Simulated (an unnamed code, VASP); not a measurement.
# SnO2 (Cassiterite) in two plane-wave programs

One calculation is typed for both programs; each brings its own data sets. How far apart do they land? The cell is taken from a series of runs on this material, whose earlier steps may have relaxed, scaled, displaced or heated it; both programs get it as it stands.

Method: plane waves, with VASP 6.6.1 beside it; PBEsol, in the unnamed code.

**1. Starting point**

It takes space group P4_2/mnm (No. 136, tetragonal). The conventional cell has a = 4.769 Å, b = 4.769 Å, c = 3.211 Å, α = 90.00°, β = 90.00°, γ = 90.00°. Nearest to Sn lie 6 O at 2.07 Å. Nearest to O lie 3 Sn at 2.07 Å. Farther neighbours and most contacts between anions are not listed.

Structure file:

```xyz
6
Lattice="4.7687 0.0000 0.0000 0.0000 4.7687 0.0000 0.0000 0.0000 3.2113" Properties=species:S:1:pos:R:3 pbc="T T T"
Sn    0.0000    0.0000    0.0000
Sn    2.3844    2.3844    1.6056
O     1.4606    1.4606    0.0000
O     0.9237    3.8450    1.6056
O     3.3081    3.3081    0.0000
O     3.8450    0.9237    1.6056
```

**2. VASP: zone-centre phonons, PBEsol**

Second derivatives magnify differences that forces hide, and they need a tight electronic threshold.

Lines of VASP's logs that name or quote its potential files are left out.

INCAR reads:

```
SYSTEM = SnO2
PREC = Accurate
ENCUT = 600
EDIFF = 1E-08
NELM = 120
ISMEAR = 0
SIGMA = 0.01
LREAL = .FALSE.
ALGO = Normal
GGA = PS
NBANDS = 32
LORBIT = 11
LWAVE = .FALSE.
LCHARG = .FALSE.
ISIF = 2
IBRION = 8
LEPSILON = .TRUE.
LASPH = .TRUE.
GGA_COMPAT = .FALSE.
EFERMI = MIDGAP
KPAR = 2
```

POSCAR reads:

```
SnO2
1.0
    4.7687023454      0.0000000000      0.0000000000
    0.0000000000      4.7687023454      0.0000000000
    0.0000000000      0.0000000000      3.2112763929
Sn O
2 4
Direct
    0.0000000000      0.0000000000      0.0000000000
    0.5000000000      0.5000000000      0.5000000000
    0.3062982697      0.3062982697      0.0000000000
    0.1937017303      0.8062982697      0.5000000000
    0.6937017303      0.6937017303      0.0000000000
    0.8062982697      0.1937017303      0.5000000000
```

KPOINTS reads:

```
Automatic mesh
0
Gamma
6 6 8
0 0 0
```

Potentials, in the order of the species: Sn_d and O (PBE family, release 64).

Command:

```
$ mpirun -np 2 vasp_std
```

Numbers of over 12 decimals in the logs are rounded to 6 here.

Log:

```text
[banner, memory and clock lines left out]
running    2 mpi-ranks, on    1 nodes
 distrk:  each k-point on    1 cores,    2 groups
 distr:  one band on    1 cores,    1 groups

 POSCAR found type information on POSCAR SnO
 POSCAR found :  2 types and       6 ions
|                                                                             |
|               ----> ADVICE to this user running VASP <----                  |
|                                                                             |
|     You enforced a specific xc type in the INCAR file but a different       |
|     [... a line on the potential file left out ...]
|     I HOPE YOU KNOW WHAT YOU ARE DOING!                                     |
|                                                                             |

 LDA part: xc-table for (Slater+PW92), standard interpolation
 POSCAR, INCAR and KPOINTS ok, starting setup
 FFT: planning ... GRIDC
 FFT: planning ... GRID_SOFT
 FFT: planning ... GRID
 WAVECAR not read
 entering main loop
       N       E                     dE             d eps       ncg     rms          rms(c)
DAV:   1     0.668627285347E+03    0.66863E+03   -0.28444E+04  3512   0.275E+03
DAV:   2     0.612401823763E+02   -0.60739E+03   -0.58289E+03  3528   0.713E+02
DAV:   3    -0.396383066542E+02   -0.10088E+03   -0.99100E+02  3648   0.230E+02
DAV:   4    -0.449728131452E+02   -0.53345E+01   -0.53084E+01  3848   0.581E+01
DAV:   5    -0.451347566580E+02   -0.16194E+00   -0.16185E+00  3936   0.104E+01    0.148E+01
DAV:   6    -0.396733057940E+02    0.54615E+01   -0.19599E+01  5176   0.671E+01    0.587E+00
DAV:   7    -0.397341433263E+02   -0.60838E-01   -0.18396E+00  3632   0.783E+00    0.318E+00
DAV:   8    -0.396910627714E+02    0.43081E-01   -0.24701E-01  4784   0.458E+00    0.704E-01
DAV:   9    -0.396781719824E+02    0.12891E-01   -0.57348E-02  5056   0.356E+00    0.125E-01
DAV:  10    -0.396786250818E+02   -0.45310E-03   -0.42508E-03  4576   0.597E-01    0.414E-02
DAV:  11    -0.396786743013E+02   -0.49219E-04   -0.17648E-04  5008   0.134E-01    0.193E-02
DAV:  12    -0.396786768230E+02   -0.25218E-05   -0.14910E-05  4224   0.260E-02    0.139E-02
DAV:  13    -0.396786735923E+02    0.32307E-05   -0.13057E-05  4496   0.507E-02    0.234E-03
DAV:  14    -0.396786737880E+02   -0.19568E-06   -0.95431E-07  4784   0.917E-03    0.110E-03
DAV:  15    -0.396786738388E+02   -0.50788E-07   -0.28733E-08  3264   0.124E-03    0.369E-04
DAV:  16    -0.396786738439E+02   -0.50704E-08   -0.41816E-09  2544   0.548E-04
   1 F= -.39678674E+02 E0= -.39678674E+02  d E =0.000000E+00
 Linear response reoptimize wavefunctions to high precision
DAV:   1    -0.396786738564E+02   -0.12569E-07   -0.24200E-09  2544   0.378E-04
DAV:   2    -0.396786738564E+02    0.57298E-10   -0.61925E-10  2328   0.224E-04
 Linear response G [H, r] |phi>, progress :
  Direction:   1
       N       E                     dE             d eps       ncg     rms
RMM:   1    -0.132550969580E+03   -0.13255E+03    0.14037E+03  3959   0.337E+02
RMM:   2    -0.162239740540E+03   -0.29689E+02   -0.90928E+01  5775   0.674E+01
RMM:   3    -0.164417994893E+03   -0.21783E+01   -0.42024E+00  6007   0.157E+01
RMM:   4    -0.164728729336E+03   -0.31073E+00   -0.42599E-01  6311   0.404E+00
RMM:   5    -0.164744739825E+03   -0.16010E-01   -0.47247E-02  6304   0.136E+00
RMM:   6    -0.164749656273E+03   -0.49164E-02   -0.14787E-02  6417   0.481E-01
RMM:   7    -0.164750020399E+03   -0.36413E-03   -0.36311E-03  6411   0.178E-01
RMM:   8    -0.164750087925E+03   -0.67526E-04   -0.11291E-03  6564   0.655E-02
RMM:   9    -0.164750081549E+03    0.63757E-05   -0.15042E-03  6602   0.258E-02
RMM:  10    -0.164750041472E+03    0.40077E-04    0.12110E-04  6700   0.114E-02
RMM:  11    -0.164750051961E+03   -0.10489E-04   -0.82692E-04  6539   0.644E-03
RMM:  12    -0.164749958654E+03    0.93307E-04    0.21491E-04  6337   0.457E-03
RMM:  13    -0.164749923451E+03    0.35204E-04    0.79882E-04  5850   0.399E-03
RMM:  14    -0.164749838007E+03    0.85444E-04    0.32657E-03  5539   0.376E-03
RMM:  15    -0.164749867067E+03   -0.29060E-04    0.11666E-03  5327   0.367E-03
RMM:  16    -0.164749842108E+03    0.24959E-04    0.24186E-03  5186   0.364E-03
 Linear response G [H, r] |phi>, progress :
  Direction:   2
       N       E                     dE             d eps       ncg     rms
 LRF_COMMUTATOR internal error: the vector H(1)-e(1) S(1) |phi(0)> is not orthog
 onal to |phi(0)> (-1.447665144205027E-004,-3.733450180953835E-014)
 LRF_COMMUTATOR internal error: the vector H(1)-e(1) S(1) |phi(0)> is not orthog
 onal to |phi(0)> (1.447664808595138E-004,8.610516813445379E-015)
 LRF_COMMUTATOR internal error: the vector H(1)-e(1) S(1) |phi(0)> is not orthog
 onal to |phi(0)> (-1.043573095844963E-004,-2.269018306577664E-014)
 LRF_COMMUTATOR internal error: the vector H(1)-e(1) S(1) |phi(0)> is not orthog
[...]
RMM:  13    -0.757940587927E+00   -0.28181E-06   -0.92316E-07  6632   0.212E-04    0.286E-06
 change of polarisation eV/A/(eV/A) component  1 :     1.434    -0.039    -0.082
 dielectric tensor                  component  1 :     4.553    -0.096    -0.203
 Linear response to external field, progress :
  Direction:   2
       N       E                     dE             d eps       ncg     rms          rms(c)
[...]
RMM:   3    -0.218484190085E+00    0.95441E-03   -0.17394E-03 12013   0.262E-01    0.741E-02
RMM:   4    -0.217432813753E+00    0.10514E-02   -0.43712E-04 12162   0.130E-01    0.241E-02
RMM:   5    -0.217223326373E+00    0.20949E-03   -0.11947E-05 12669   0.416E-02    0.137E-02
RMM:   6    -0.217242272770E+00   -0.18946E-04   -0.10658E-05 12545   0.125E-02    0.386E-03
RMM:   7    -0.217258391681E+00   -0.16119E-04   -0.40676E-06 12806   0.409E-03    0.893E-04
RMM:   8    -0.217264029847E+00   -0.56382E-05    0.17458E-06 12856   0.133E-03    0.322E-04
RMM:   9    -0.217267491482E+00   -0.34616E-05   -0.47163E-08 12819   0.530E-04    0.710E-05
RMM:  10    -0.217267794452E+00   -0.30297E-06    0.14346E-06 13155   0.224E-04    0.269E-05
RMM:  11    -0.217268158556E+00   -0.36410E-06    0.75233E-07 13401   0.127E-04    0.566E-06
RMM:  12    -0.217268157753E+00    0.80343E-09    0.39956E-07 13695   0.888E-05    0.173E-06
RMM:  13    -0.217268180497E+00   -0.22744E-07    0.37009E-07 13658   0.761E-05    0.794E-07
RMM:  14    -0.217268199201E+00   -0.18704E-07    0.17244E-07 12752   0.717E-05    0.288E-07
RMM:  15    -0.217268208583E+00   -0.93816E-08    0.94539E-08 10929   0.700E-05    0.108E-07
 first order change of Fermi-energy   0.24247E-05
 force on displaced ion       1 direction 1 : -23.133   0.836   0.000
 Born effective charge ion    1 direction 1 :   4.092   0.470   0.000
 Linear response progress:
  Degree of freedom:   2/  4
       N       E                     dE             d eps       ncg     rms          rms(c)
RMM:   1    -0.202204856959E+00   -0.20220E+00    0.20098E+00  5545   0.145E+01
RMM:   2    -0.208875646368E+00   -0.66708E-02   -0.19005E-02  7229   0.977E-01    0.970E-02
RMM:   3    -0.208692161144E+00    0.18349E-03   -0.14827E-03  7793   0.227E-01    0.546E-02
RMM:   4    -0.208253706987E+00    0.43845E-03    0.46308E-06  7940   0.716E-02    0.252E-02
RMM:   5    -0.208161740521E+00    0.91966E-04    0.16818E-05  8198   0.257E-02    0.866E-03
RMM:   6    -0.208170262796E+00   -0.85223E-05    0.29345E-05  8180   0.836E-03    0.102E-03
RMM:   7    -0.208180520103E+00   -0.10257E-04   -0.11237E-06  8426   0.262E-03    0.287E-04
RMM:   8    -0.208183599882E+00   -0.30798E-05   -0.10491E-06  8257   0.101E-03    0.227E-04
RMM:   9    -0.208183266700E+00    0.33318E-06   -0.16005E-06  8410   0.450E-04    0.385E-05
RMM:  10    -0.208183088901E+00    0.17780E-06   -0.85445E-07  8742   0.250E-04    0.153E-05
RMM:  11    -0.208183232548E+00   -0.14365E-06   -0.16156E-06  8616   0.164E-04    0.425E-06
RMM:  12    -0.208183137649E+00    0.94899E-07   -0.99407E-07  8991   0.121E-04    0.338E-06
RMM:  13    -0.208183104650E+00    0.32999E-07   -0.62127E-07  8754   0.995E-05    0.989E-07
RMM:  14    -0.208183091528E+00    0.13122E-07   -0.45696E-07  8291   0.862E-05    0.884E-07
RMM:  15    -0.208183063293E+00    0.28235E-07   -0.24416E-07  8321   0.786E-05    0.471E-07
RMM:  16    -0.208183052850E+00    0.10443E-07   -0.18579E-07  8306   0.739E-05    0.132E-07
RMM:  17    -0.208183044246E+00    0.86043E-08   -0.99257E-08  7372   0.706E-05    0.177E-07
 first order change of Fermi-energy  -0.99059E-04
 force on displaced ion       1 direction 3 :   0.000   0.000 -19.219
 Born effective charge ion    1 direction 3 :   0.000   0.000   4.481
 Linear response progress:
  Degree of freedom:   3/  4
       N       E                     dE             d eps       ncg     rms          rms(c)
RMM:   1    -0.382596088942E+00   -0.38260E+00    0.23841E-01 12997   0.331E+00
RMM:   2    -0.370334397407E+00    0.12262E-01   -0.10915E-02 10215   0.961E-01    0.167E-01
RMM:   3    -0.372065410272E+00   -0.17310E-02   -0.19992E-03 11610   0.285E-01    0.873E-02
RMM:   4    -0.373395575331E+00   -0.13302E-02   -0.66700E-04 11832   0.136E-01    0.256E-02
RMM:   5    -0.373568822237E+00   -0.17325E-03   -0.26749E-05 11981   0.328E-02    0.130E-02
RMM:   6    -0.373589779380E+00   -0.20957E-04   -0.57323E-06 11250   0.139E-02    0.235E-03
RMM:   7    -0.373585716807E+00    0.40626E-05   -0.37965E-06 12067   0.429E-03    0.955E-04
RMM:   8    -0.373581532622E+00    0.41842E-05   -0.13363E-06 11290   0.174E-03    0.357E-04
RMM:   9    -0.373579884134E+00    0.16485E-05    0.10772E-07 12265   0.728E-04    0.148E-04
RMM:  10    -0.373580072541E+00   -0.18841E-06    0.66501E-08 11775   0.329E-04    0.332E-05
RMM:  11    -0.373579927836E+00    0.14471E-06    0.16581E-07 12903   0.151E-04    0.114E-05
RMM:  12    -0.373579913735E+00    0.14100E-07    0.39453E-09 12714   0.974E-05    0.383E-06
RMM:  13    -0.373579929932E+00   -0.16196E-07    0.54781E-08 13388   0.767E-05    0.154E-06
RMM:  14    -0.373579931865E+00   -0.19333E-08    0.31873E-08 13138   0.695E-05    0.585E-07
 first order change of Fermi-energy   0.18887E+00
 force on displaced ion       3 direction 1 : -12.937  -9.407   0.000
 Born effective charge ion    3 direction 1 :  -2.048  -0.725   0.000
 Linear response progress:
  Degree of freedom:   4/  4
       N       E                     dE             d eps       ncg     rms          rms(c)
RMM:   1    -0.369818607177E+00   -0.36982E+00    0.26623E-01 11315   0.332E+00
RMM:   2    -0.356787179773E+00    0.13031E-01   -0.78711E-03  9118   0.914E-01    0.160E-01
RMM:   3    -0.358743568271E+00   -0.19564E-02   -0.15445E-03 10394   0.247E-01    0.847E-02
RMM:   4    -0.360339540162E+00   -0.15960E-02   -0.58198E-04 10232   0.130E-01    0.192E-02
RMM:   5    -0.360324335670E+00    0.15204E-04   -0.19349E-05 10795   0.261E-02    0.837E-03
RMM:   6    -0.360247833288E+00    0.76502E-04   -0.17539E-06 10602   0.938E-03    0.133E-03
RMM:   7    -0.360272198321E+00   -0.24365E-04    0.27726E-07 10779   0.276E-03    0.611E-04
RMM:   8    -0.360263259220E+00    0.89391E-05    0.32344E-09 10872   0.969E-04    0.856E-05
RMM:   9    -0.360263774771E+00   -0.51555E-06    0.21700E-08 11369   0.297E-04    0.382E-05
RMM:  10    -0.360263663456E+00    0.11132E-06   -0.67822E-08 11536   0.131E-04    0.773E-06
RMM:  11    -0.360263634497E+00    0.28958E-07    0.79858E-10 11805   0.814E-05    0.282E-06
RMM:  12    -0.360263676749E+00   -0.42252E-07   -0.74877E-08 11547   0.679E-05    0.108E-06
RMM:  13    -0.360263681944E+00   -0.51947E-08   -0.46277E-08 11018   0.631E-05    0.323E-07
 first order change of Fermi-energy   0.24443E-03
 force on displaced ion       3 direction 3 :  -0.006  -0.006 -12.668
 Born effective charge ion    3 direction 3 :   0.000   0.000  -2.243
 Born effective charges drift removed
 Linear response finished
```

(Continued in part 2 of 3.)

[Lines on the potential files, build, host, timing and source positions are cut from VASP's logs without a mark.]

[Logs are printed without paths, hosts, clocks, repeated set-up lines and the standing remarks that a program may print on its own settings, such as how far it seeks lower states.]

[Hosts, paths, dates, database ids (printed as entryN), source tags and the programs' standing remarks are cut or masked in the printed files.]

[VASP runs that did not converge can be left out without a line of their own.]
